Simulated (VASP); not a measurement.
# CsRb2ScCl6 (Fm-3m) in VASP: further runs

Runs on CsRb2ScCl6. Level: r2SCAN. Tasks: single point.

Everything below comes from runs of VASP 6.6.1. Logs are shortened: lines on timing, memory, paths and dates and some standing lists are left out, and cuts for length are marked.

## Step 1: The cell of the first run

The structure is cubic, space group Fm-3m (No. 225). Conventional cell: a = 11.394 Å, b = 11.394 Å, c = 11.394 Å, α = 90.00°, β = 90.00°, γ = 90.00°. Within 4.2 Å of Cs (site symmetry m-3m) lie 6 Cl at 3.21 Å. Within 5.3 Å of Rb (site symmetry -43m) lie 12 Cl at 4.05 Å and 4 Cs at 4.93 Å and 4 Sc at 4.93 Å. Sc (site symmetry m-3m) has 6 Cl at 2.48 Å within 3.3 Å. Within 3.3 Å of Cl (site symmetry 4mm) lie 1 Sc at 2.48 Å and 1 Cs at 3.21 Å.

## Step 2: Single point, r2SCAN

POSCAR

```
CsRb2ScCl6
1.0
    0.0000000000      5.6972397309      5.6972397309
    5.6972397309      0.0000000000      5.6972397309
    5.6972397309      5.6972397309      0.0000000000
Cs Rb Sc Cl
1 2 1 6
Direct
    0.5000000000      0.5000000000      0.5000000000
    0.7500000000      0.7500000000      0.7500000000
    0.2500000000      0.2500000000      0.2500000000
    0.0000000000      0.0000000000      0.0000000000
    0.7821333493      0.2178666507      0.2178666507
    0.2178666507      0.2178666507      0.7821333493
    0.2178666507      0.7821333493      0.7821333493
    0.2178666507      0.7821333493      0.2178666507
    0.7821333493      0.2178666507      0.7821333493
    0.7821333493      0.7821333493      0.2178666507
```

INCAR.step1

```
ALGO = Normal ; EDIFF = 1E-4
ENCUT = 520 ; GGA = PE
ISMEAR = 0 ; LASPH = True
LCHARG = False ; LREAL = False
LWAVE = True ; NBANDS = 51
NELM = 60 ; PREC = Accurate
SIGMA = 0.02
```

INCAR.step2

```
ALGO = Normal ; EDIFF = 1E-6
ENCUT = 520 ; ISIF = 2
ISMEAR = 0 ; ISTART = 1
LASPH = True ; LCHARG = False
LMIXTAU = True ; LREAL = False
LWAVE = False ; METAGGA = R2SCAN
NBANDS = 51 ; NELM = 60
PREC = Accurate ; SIGMA = 0.02
```

KPOINTS

```
k-points
0
Gamma
  4 4 4
```

Potentials or basis: VASP PAW PBE potentials, release 64 (Cs_sv, Rb_sv, Sc_sv, Cl).

On the command line:

```sh
> cat potpaw_PBE.64/Cs_sv/POTCAR potpaw_PBE.64/Rb_sv/POTCAR potpaw_PBE.64/Sc_sv/POTCAR potpaw_PBE.64/Cl/POTCAR > POTCAR
> cp INCAR.step1 INCAR
> mpirun -np 1 vasp_std > vasp.out
> cp INCAR.step2 INCAR
> mpirun -np 1 vasp_std > vasp.out
```

OUTCAR:

```text
EDIFF = 1E-6
   ENCUT = 520
   ISIF = 2
   ISMEAR = 0
   ISTART = 1
   LASPH = True
   LREAL = False
   METAGGA = R2SCAN
   NELM = 60
   PREC = Accurate

 ion  position               nearest neighbor table
   1  0.500  0.500  0.500-
   2  0.750  0.750  0.750-   7 4.05   9 4.05  10 4.05   5 4.05   8 4.05  10 4.05   5 4.05   6 4.05
                             9 4.05   6 4.05   7 4.05   8 4.05   3 5.70   3 5.70   3 5.70   3 5.70
   3  0.250  0.250  0.250-   5 4.05   9 4.05  10 4.05   7 4.05   8 4.05  10 4.05   6 4.05   7 4.05
                             9 4.05   5 4.05   6 4.05   8 4.05   2 5.70   2 5.70   2 5.70   2 5.70
   4  0.000  0.000  0.000-   5 2.48   6 2.48   7 2.48   8 2.48   9 2.48  10 2.48
   5  0.782  0.218  0.218-   4 2.48   2 4.05   3 4.05   2 4.05   3 4.05
   6  0.218  0.218  0.782-   4 2.48   2 4.05   3 4.05   2 4.05   3 4.05
   7  0.218  0.782  0.782-   4 2.48   2 4.05   2 4.05   3 4.05   3 4.05
   8  0.218  0.782  0.218-   4 2.48   2 4.05   3 4.05   2 4.05   3 4.05
   9  0.782  0.218  0.782-   4 2.48   2 4.05   2 4.05   3 4.05   3 4.05
  10  0.782  0.782  0.218-   4 2.48   2 4.05   2 4.05   3 4.05   3 4.05

  LATTYP: Found a face centered cubic cell.
 ALAT       =    11.3944794618

  Lattice vectors:

 A1 = (   0.0000000000,   5.6972397309,   5.6972397309)
 A2 = (   5.6972397309,   0.0000000000,   5.6972397309)
 A3 = (   5.6972397309,   5.6972397309,   0.0000000000)

Analysis of symmetry for initial positions (statically):
=====================================================================
 Subroutine PRICEL returns:
 Original cell was already a primitive cell.

 Routine SETGRP: Setting up the symmetry group for a
 face centered cubic supercell.

 Subroutine GETGRP returns: Found 48 space group operations
 (whereof 48 operations were pure point group operations)
 out of a pool of 48 trial point group operations.

The static configuration has the point symmetry O_h .

Analysis of symmetry for dynamics (positions and initial velocities):
=====================================================================
 Subroutine PRICEL returns:
 Original cell was already a primitive cell.

 Routine SETGRP: Setting up the symmetry group for a
 face centered cubic supercell.

 Subroutine GETGRP returns: Found 48 space group operations
 (whereof 48 operations were pure point group operations)
 out of a pool of 48 trial point group operations.

The dynamic configuration has the point symmetry O_h .

[... 105 lines left out ...]
   POTIM  = 0.5000    time-step for ionic-motion
   TEBEG  =    0.0;   TEEND  =   0.0 temperature during run
   PSTRESS=    0.0 pullay stress
   NELECT =      80.0000    total number of electrons
   NUPDOWN=      -1.0000    fix difference up-down
   EMIN   =  10.00;   EMAX   =-10.00  energy-range for DOS
   EFERMI =   0.00;   METHOD = LEGACY
   ISMEAR =     0;   SIGMA  =   0.02  broadening in eV -4-tet -1-fermi 0-gaus
   EFERMI_NEDOS =   21; number of points for ismear=-14 and -15
   IALGO  =     38    algorithm
   IMIX   =      4    mixing-type and parameters
     AMIX     =   0.40;   BMIX     =  1.00
     AMIX_MAG =   1.60;   BMIX_MAG =  1.00
  volume/ion in A,a.u.               =      36.98       249.59
  Fermi-wavevector in a.u.,A,eV,Ry     =   0.982721  1.857074 13.139704  0.965741
  Thomas-Fermi vector in A             =   2.113825
   LORBIT       =      0    0 simple, 1 ext, 2 COOP (PROOUT), +10 PAW based schemes
   METAGGA = R2SCAN    functional components
   LHFCALC =     F    Hartree Fock is set to
   AEXX    =    0.0000 exact exchange contribution
   IVDW    =     0    specifies the selected vdW correction
   LEPSILON=     F    determine dielectric tensor
   LRPA    =     F    only Hartree local field effects (RPA)
 non-spin polarized calculation
 Gauss-broadening in eV      SIGMA  =   0.02
  energy-cutoff  :      520.00
  volume of cell :      369.85
 maximum number of plane-waves:      9977
   NGX = 29   NGY = 29   NGZ = 29

 number of electron      79.9999994 magnetization

 Free energy of the ion-electron system (eV)
  ---------------------------------------------------
  ext. energy  EPLUGINS =         0.00000000
  ---------------------------------------------------
  free energy    TOTEN  =      -123.32780829 eV

  energy without entropy =     -123.32780829  energy(sigma->0) =     -123.32780829

 E-fermi :  -1.7488     XC(G=0):  -7.5102

 val. band max:       -1.8510950030   @ k =   0.0000   0.0000   0.0000
 cond. band min:       2.8156665274   @ k =   0.5000   0.5000   0.0000
 fundamental gap:      4.6667615304
 Fermi energy:        -1.7488090856

 k-point     1 :       0.0000    0.0000    0.0000
  band No.  band energies     occupation
      1     -51.6650      2.00000
      2     -29.3049      2.00000
      3     -29.3049      2.00000
      4     -29.3048      2.00000
      5     -27.8064      2.00000
      6     -27.8058      2.00000
[... 421 lines left out ...]
     50       6.1571      0.00000
     51       6.1617      0.00000

------------------------ aborting loop because EDIFF is reached ----------------------------------------

  FORCE on cell =-STRESS in cart. coord.  units (eV):
  Direction    XX          YY          ZZ          XY          YZ          ZX
  --------------------------------------------------------------------------------------
  -------------------------------------------------------------------------------------
  Total        0.0833942      0.0833942      0.0833942      0.0000000      0.0000000      0.0000000
  in kB        0.3612627      0.3612627      0.3612627      0.0000000      0.0000000      0.0000000
  external PRESSURE =       0.3612627 kB  Pullay stress =       0.0000000 kB

 VOLUME and BASIS-vectors are now :
 -----------------------------------------------------------------------------
  energy-cutoff  :      520.00
  volume of cell :      369.85
      direct lattice vectors                 reciprocal lattice vectors
     0.000000000  5.697239731  5.697239731    -0.087761798  0.087761798  0.087761798
     5.697239731  0.000000000  5.697239731     0.087761798 -0.087761798  0.087761798
     5.697239731  5.697239731  0.000000000     0.087761798  0.087761798 -0.087761798

 POSITION                                       TOTAL-FORCE (eV/Angst)
 -----------------------------------------------------------------------------------
      5.69724      5.69724      5.69724        -0.000000     -0.000000      0.000000
      8.54586      8.54586      8.54586        -0.000000     -0.000000      0.000000
      2.84862      2.84862      2.84862        -0.000000     -0.000000      0.000000
      0.00000      0.00000      0.00000        -0.000000     -0.000000      0.000000
      2.48248      5.69724      5.69724         0.023583     -0.000000      0.000000
      5.69724      5.69724      2.48248        -0.000000     -0.000000      0.023583
      8.91200      5.69724      5.69724        -0.023583     -0.000000      0.000000
      5.69724      2.48248      5.69724        -0.000000      0.023583      0.000000
      5.69724      8.91200      5.69724        -0.000000     -0.023583      0.000000
      5.69724      5.69724      8.91200        -0.000000     -0.000000     -0.023583
 -----------------------------------------------------------------------------------
    total drift:                               -0.000000     -0.000000     -0.000000

  FREE ENERGIE OF THE ION-ELECTRON SYSTEM (eV)
  ---------------------------------------------------
  free  energy   TOTEN  =      -123.3278082907 eV

  energy  without entropy=     -123.3278082907  energy(sigma->0) =     -123.32780829
```

OSZICAR.step1:

```text
N       E                     dE             d eps       ncg     rms          rms(c)
DAV:   1     0.823615139536E+03    0.82362E+03   -0.31767E+04   832   0.135E+03
DAV:   2     0.611669155794E+02   -0.76245E+03   -0.74161E+03  1024   0.322E+02
DAV:   3    -0.403653352231E+02   -0.10153E+03   -0.10090E+03  1264   0.130E+02
DAV:   4    -0.437435259550E+02   -0.33782E+01   -0.33688E+01  1136   0.251E+01
DAV:   5    -0.439241864868E+02   -0.18066E+00   -0.18057E+00  1280   0.527E+00    0.106E+01
DAV:   6    -0.403565586812E+02    0.35676E+01   -0.77092E+00  1168   0.150E+01    0.587E+00
DAV:   7    -0.401456290181E+02    0.21093E+00   -0.10312E+00  1152   0.392E+00    0.347E+00
DAV:   8    -0.401084922392E+02    0.37137E-01   -0.26354E-01  1096   0.251E+00    0.664E-01
DAV:   9    -0.401015825646E+02    0.69097E-02   -0.74123E-02  1136   0.178E+00    0.529E-01
DAV:  10    -0.401027972777E+02   -0.12147E-02   -0.21285E-02  1128   0.115E+00    0.359E-01
DAV:  11    -0.401007546557E+02    0.20426E-02   -0.13869E-02  1120   0.782E-01    0.151E-01
DAV:  12    -0.401010628973E+02   -0.30824E-03   -0.16924E-03  1200   0.154E-01    0.131E-01
DAV:  13    -0.401008391289E+02    0.22377E-03   -0.14293E-03  1072   0.228E-01    0.486E-02
DAV:  14    -0.401008274329E+02    0.11696E-04   -0.20336E-04   856   0.807E-02
   1 F= -.40100827E+02 E0= -.40100827E+02  d E =-.750661E-43
```

It took 6.1 min on 1 thread of Intel Xeon 6975P-C (Granite Rapids), shared host; peak memory 0.63 GiB.

What came out:

```
Free energy            : -123.3278 eV
Pressure               : 0.0 GPa
Largest force          : 0.024 eV/Å
Band gap on the k mesh : 4.67 eV (least direct gap 4.67 eV)
```

Forces on the atoms (eV/Å):
```
Cs   0.000  0.000  0.000
Rb   0.000  0.000  0.000
Rb   0.000  0.000  0.000
Sc   0.000  0.000  0.000
Cl   0.024  0.000  0.000
Cl   0.000  0.000  0.024
Cl  -0.024  0.000  0.000
Cl   0.000  0.024  0.000
Cl   0.000 -0.024  0.000
Cl   0.000  0.000 -0.024
```

Caveat: the PAW data sets were made with another functional, which shifts forces and pressure a little; spin-orbit coupling is left out, which moves the levels of the heavy elements.

(Part 1 of 2 ends here.)
